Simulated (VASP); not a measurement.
# Pt3Rh (Pm-3m) in VASP: further runs, part 3 of 3

VASP 6.6.1.

## (5) Single point, PBEsol (atoms moved at random, drawn with an rms of 0.05 Å)

INCAR

```
SYSTEM = Pt3Rh
ALGO = Fast
EDIFF = 1E-6
ENCUT = 520
GGA = PS
ISIF = 2
ISMEAR = -1
LASPH = .True.
LCHARG = .True.
LELF = .True.
LREAL = .False.
LVHAR = .True.
LWAVE = .False.
NBANDS = 30
NELM = 100
PREC = Accurate
SIGMA = 0.05
```

KPOINTS

```
k-points
0
Gamma
  7 7 7
  0 0 0
```

POSCAR

```
Pt3Rh
1.0
    3.9098689896      0.0000000000      0.0000000000
    0.0000000000      3.9098689896      0.0000000000
    0.0000000000      0.0000000000      3.9098689896
Pt Rh
3 1
Direct
   -0.0002830000     -0.0080340000      0.4900300000
   -0.0008780000      0.5037940000     -0.0094320000
    0.5103800000      0.0055640000      0.0028180000
    0.4914170000      0.4949460000      0.4918700000
```

Potentials or basis: VASP PAW PBE potentials, release 64 (Pt, Rh_pv).

Command:

```bash
cat potpaw_PBE.64/Pt/POTCAR potpaw_PBE.64/Rh_pv/POTCAR > POTCAR
mpirun -np 1 vasp_std > vasp.out
```

OUTCAR:

```text
SYSTEM = Pt3Rh
   EDIFF = 1E-6
   ENCUT = 520
   GGA = PS
   ISIF = 2
   ISMEAR = -1
   LASPH = .True.
   LREAL = .False.
   NELM = 100
   PREC = Accurate

 ion  position               nearest neighbor table
   1  1.000  0.992  0.490-   3 2.70   2 2.73   4 2.73   2 2.73   4 2.75   3 2.76   3 2.77   4 2.78
                             4 2.80   2 2.80   2 2.80   3 2.83
   2  0.999  0.504  0.991-   3 2.73   1 2.73   1 2.73   3 2.74   4 2.74   4 2.75   4 2.78   4 2.79
                             3 2.79   1 2.80   1 2.80   3 2.80
   3  0.510  0.006  0.003-   1 2.70   4 2.71   2 2.73   2 2.74   1 2.76   4 2.77   4 2.77   1 2.77
                             2 2.79   2 2.80   4 2.83   1 2.83
   4  0.491  0.495  0.492-   3 2.71   1 2.73   2 2.74   2 2.75   1 2.75   3 2.77   3 2.77   1 2.78
                             2 2.78   2 2.79   1 2.80   3 2.83

  LATTYP: Found a simple cubic cell.
 ALAT       =     3.9098689896

  Lattice vectors:

 A1 = (   3.9098689896,   0.0000000000,   0.0000000000)
 A2 = (   0.0000000000,   3.9098689896,   0.0000000000)
 A3 = (   0.0000000000,   0.0000000000,   3.9098689896)

Analysis of symmetry for initial positions (statically):
=====================================================================
 Subroutine PRICEL returns:
 Original cell was already a primitive cell.

 Routine SETGRP: Setting up the symmetry group for a
 simple cubic supercell.

 Subroutine GETGRP returns: Found  1 space group operations
 (whereof  1 operations were pure point group operations)
 out of a pool of 48 trial point group operations.

The static configuration has the point symmetry C_1 .

Analysis of symmetry for dynamics (positions and initial velocities):
=====================================================================
 Subroutine PRICEL returns:
 Original cell was already a primitive cell.

 Routine SETGRP: Setting up the symmetry group for a
 simple cubic supercell.

 Subroutine GETGRP returns: Found  1 space group operations
 (whereof  1 operations were pure point group operations)
 out of a pool of 48 trial point group operations.

The dynamic configuration has the point symmetry C_1 .

 Subroutine INISYM returns: Found  1 space group operations
 (whereof  1 operations are pure point group operations),
 and found     1 'primitive' translations

----------------------------------------------------------------------------------------

                                     Primitive cell

  volume of cell :      59.7705

  direct lattice vectors                    reciprocal lattice vectors
     3.909868990  0.000000000  0.000000000     0.255763045  0.000000000  0.000000000
     0.000000000  3.909868990  0.000000000     0.000000000  0.255763045  0.000000000
     0.000000000  0.000000000  3.909868990     0.000000000  0.000000000  0.255763045

  length of vectors
     3.909868990  3.909868990  3.909868990     0.255763045  0.255763045  0.255763045

  position of ions in fractional coordinates (direct lattice)
     0.999717000  0.991966000  0.490030000
     0.999122000  0.503794000  0.990568000
     0.510380000  0.005564000  0.002818000
     0.491417000  0.494946000  0.491870000

  ion indices of the primitive-cell ions
   primitive index   ion index
                 1           1
                 2           2
                 3           3
                 4           4

----------------------------------------------------------------------------------------

 KPOINTS: k-points

Automatic generation of k-mesh.
 Grid dimensions read from file:
 generate k-points for:    7    7    7

 Generating k-lattice:

  Cartesian coordinates                     Fractional coordinates (reciprocal lattice)
     0.036537578  0.000000000  0.000000000     0.142857143  0.000000000  0.000000000
     0.000000000  0.036537578  0.000000000     0.000000000  0.142857143  0.000000000
     0.000000000  0.000000000  0.036537578     0.000000000  0.000000000  0.142857143

  Length of vectors
     0.036537578  0.036537578  0.036537578

  Shift w.r.t. Gamma in fractional coordinates (k-lattice)
     0.000000000  0.000000000  0.000000000

 Subroutine IBZKPT returns following result:
 ===========================================

 Found    172 irreducible k-points:

 Following reciprocal coordinates:
            Coordinates               Weight
  0.000000  0.000000  0.000000      1.000000
  0.142857  0.000000  0.000000      2.000000
  0.000000  0.142857  0.000000      2.000000
  0.000000  0.000000  0.142857      2.000000
  0.285714  0.000000  0.000000      2.000000
  0.000000  0.285714  0.000000      2.000000
[... 16 lines left out ...]
  0.000000 -0.285714  0.142857      2.000000
 -0.142857  0.000000  0.285714      2.000000
 [... further k-points ...]
   k-points           NKPTS =    172   k-points in BZ     NKDIM =    172   number of bands    NBANDS=     30
   number of dos      NEDOS =    301   number of ions     NIONS =      4
   total plane-waves  NPLWV =  27000
   dimension x,y,z NGX =    30 NGY =   30 NGZ =   30
   dimension x,y,z NGXF=    60 NGYF=   60 NGZF=   60
   ions per type =               3   1
   NGX,Y,Z   is equivalent  to a cutoff of  12.76, 12.76, 12.76 a.u.
   NGXF,Y,Z  is equivalent  to a cutoff of  25.51, 25.51, 25.51 a.u.
 SYSTEM =  Pt3Rh
   PREC   = accura    normal or accurate (medium, high low for compatibility)
   ISTART =      0    job   : 0-new  1-cont  2-samecut
   ICHARG =      2    charge: 1-file 2-atom 10-const
   ISPIN  =      1    spin polarized calculation?
   LNONCOLLINEAR =      F non collinear calculations
   LSORBIT =      F    spin-orbit coupling
   LASPH  =      T    aspherical Exc in radial PAW
   ENCUT  =  520.0 eV  38.22 Ry    6.18 a.u.   7.27  7.27  7.27*2*pi/ulx,y,z
   NELM   =    100;   NELMIN=  2; NELMDL= -5     # of ELM steps
   EDIFF  = 0.1E-05   stopping-criterion for ELM
   LREAL  =      F    real-space projection
   EDIFFG = 0.1E-04   stopping-criterion for IOM
   NSW    =      0    number of steps for IOM
   IBRION =     -1    ionic relax: 0-MD 1-quasi-New 2-CG
   NFREE  =      0    steps in history (QN), initial steepest desc. (CG)
   ISIF   =      2    stress and relaxation
   ISYM   =      2    0-nonsym 1-usesym 2-fastsym
   POTIM  = 0.5000    time-step for ionic-motion
   TEBEG  =    0.0;   TEEND  =   0.0 temperature during run
   PSTRESS=    0.0 pullay stress
   NELECT =      45.0000    total number of electrons
   NUPDOWN=      -1.0000    fix difference up-down
   EMIN   =  10.00;   EMAX   =-10.00  energy-range for DOS
   EFERMI =   0.00;   METHOD = LEGACY
   ISMEAR =    -1;   SIGMA  =   0.05  broadening in eV -4-tet -1-fermi 0-gaus
   EFERMI_NEDOS =   21; number of points for ismear=-14 and -15
   IALGO  =     68    algorithm
   IMIX   =      4    mixing-type and parameters
     AMIX     =   0.40;   BMIX     =  1.00
     AMIX_MAG =   1.60;   BMIX_MAG =  1.00
  volume/ion in A,a.u.               =      14.94       100.84
  Fermi-wavevector in a.u.,A,eV,Ry     =   1.489304  2.814377 30.178096  2.218028
  Thomas-Fermi vector in A             =   2.602230
   LORBIT       =      0    0 simple, 1 ext, 2 COOP (PROOUT), +10 PAW based schemes
   GGA     = PS    functional components
   LHFCALC =     F    Hartree Fock is set to
   AEXX    =    0.0000 exact exchange contribution
   IVDW    =     0    specifies the selected vdW correction
   LEPSILON=     F    determine dielectric tensor
   LRPA    =     F    only Hartree local field effects (RPA)
 non-spin polarized calculation
 RMM-DIIS sequential band-by-band and
  energy-cutoff  :      520.00
  volume of cell :       59.77
 maximum number of plane-waves:      1622
 NGX is ok and might be reduce to    30
   NGX = 15   NGY = 15   NGZ = 15

 number of electron      45.0000001 magnetization

 Free energy of the ion-electron system (eV)
  ---------------------------------------------------
  ext. energy  EPLUGINS =         0.00000000
  ---------------------------------------------------
  free energy    TOTEN  =       -29.04733912 eV

  energy without entropy =      -28.98222676  energy(sigma->0) =      -29.01478294

 E-fermi :  11.0341     XC(G=0): -13.6857

 val. band max:       11.0331767349   @ k =  -0.1429  -0.4286   0.1429
 cond. band min:      11.0341793740   @ k =   0.0000   0.4286   0.2857
 fundamental gap:      0.0010026391
 Fermi energy:        11.0341258506

 k-point     1 :       0.0000    0.0000    0.0000
  band No.  band energies     occupation
      1     -35.2919      2.00000
      2     -35.2867      2.00000
      3     -35.2850      2.00000
      4       1.2439      2.00000
      5       4.0477      2.00000
      6       4.2879      2.00000
[... 781 lines left out ...]
     29      20.5668      0.00000
     30      21.4702      0.00000

 [... further k-points ...]
[... 5 lines left out ...]
  --------------------------------------------------------------------------------------
  -------------------------------------------------------------------------------------
  Total       -2.0470560     -2.0345887     -1.9913553     -0.0221339      0.0415152      0.0545226
  in kB      -54.8723655    -54.5381746    -53.3792813     -0.5933094      1.1128357      1.4615055
  external PRESSURE =     -54.2632738 kB  Pullay stress =       0.0000000 kB

 VOLUME and BASIS-vectors are now :
 -----------------------------------------------------------------------------
  energy-cutoff  :      520.00
  volume of cell :       59.77
      direct lattice vectors                 reciprocal lattice vectors
     3.909868990  0.000000000  0.000000000     0.255763045  0.000000000  0.000000000
     0.000000000  3.909868990  0.000000000     0.000000000  0.255763045  0.000000000
     0.000000000  0.000000000  3.909868990     0.000000000  0.000000000  0.255763045

 POSITION                                       TOTAL-FORCE (eV/Angst)
 -----------------------------------------------------------------------------------
      3.90876      3.87846      1.91595         0.107087      0.365984      0.351935
      3.90644      1.96977      3.87299         0.135471     -0.269725      0.013436
      1.99552      0.02175      0.01102        -0.592438     -0.264986     -0.561908
      1.92138      1.93517      1.92315         0.349880      0.168727      0.196538
 -----------------------------------------------------------------------------------
    total drift:                               -0.000227     -0.000201     -0.000103

  FREE ENERGIE OF THE ION-ELECTRON SYSTEM (eV)
  ---------------------------------------------------
  free  energy   TOTEN  =       -29.0473391177 eV

  energy  without entropy=      -28.9822267584  energy(sigma->0) =      -29.01478294
```

stdout:

```text
POSCAR found type information on POSCAR PtRh
 POSCAR found :  2 types and       4 ions
 scaLAPACK will be used
 -----------------------------------------------------------------------------
|                                                                             |
|                                                                             |
|     You enforced a specific xc type in the INCAR file but a different       |
|     I HOPE YOU KNOW WHAT YOU ARE DOING!                                     |
|                                                                             |
 -----------------------------------------------------------------------------

 LDA part: xc-table for (Slater+PW92), standard interpolation
 POSCAR, INCAR and KPOINTS ok, starting setup
 FFT: planning ... GRIDC
 FFT: planning ... GRID_SOFT
 FFT: planning ... GRID
 WAVECAR not read
 entering main loop
```

It took 2.4 min on 1 thread of AMD EPYC 9R45 (Zen 5), shared host; peak memory 0.34 GiB.

What came out:

- Free energy: -29.0473 eV
- Pressure: -5.4 GPa
- Largest force: 0.858 eV/Å
- Band gap on the k mesh: none (metal or under the smearing width)

Forces in eV/Å, atoms in the order of the input:
```
Pt   0.107  0.366  0.352
Pt   0.135 -0.270  0.013
Pt  -0.592 -0.265 -0.562
Rh   0.350  0.169  0.197
```

Stress tensor (GPa, compression positive):
```
-5.49 -0.06  0.15
-0.06 -5.45  0.11
 0.15  0.11 -5.34
```

Levels at points of the mesh, in eV from the Fermi level:
```csv
k point,band 21,band 22,band 23,band 24,band 25,band 26
"(0.00, 0.00, 0.00)",0.45,0.69,0.71,0.71,2.03,2.06
```

Caveat: the PAW data sets were made with another functional, which shifts forces and pressure a little. The run has no spin-orbit coupling, so splittings on Pt are missing.

## (6) Overview

```csv
cell,gap on the mesh (eV),pressure (GPa)
volume scaled by 1.02,none,-10.8
volume scaled by 1.04,none,-15.0
volume scaled by 1.06,none,-18.8
"atoms moved at random, drawn with an rms of 0.05 Å",none,-5.4
```

Alike in all rows: task single point; level PBEsol; potentials or basis VASP PAW PBE potentials, release 64 (Pt, Rh_pv); no spin polarisation; k mesh 7 × 7 × 7; cutoff (eV) 520; smearing fermi-dirac 0.05 eV.

Caveats: the PAW data sets were made with another functional, which shifts forces and pressure a little (some runs); so large a pressure means that the cell lies far from this level's equilibrium, or that cutoff or potentials fall short (some runs); the potentials were made for another functional, which shifts forces and pressure (some runs).

Absolute energies hang on the potentials; compare differences alone.
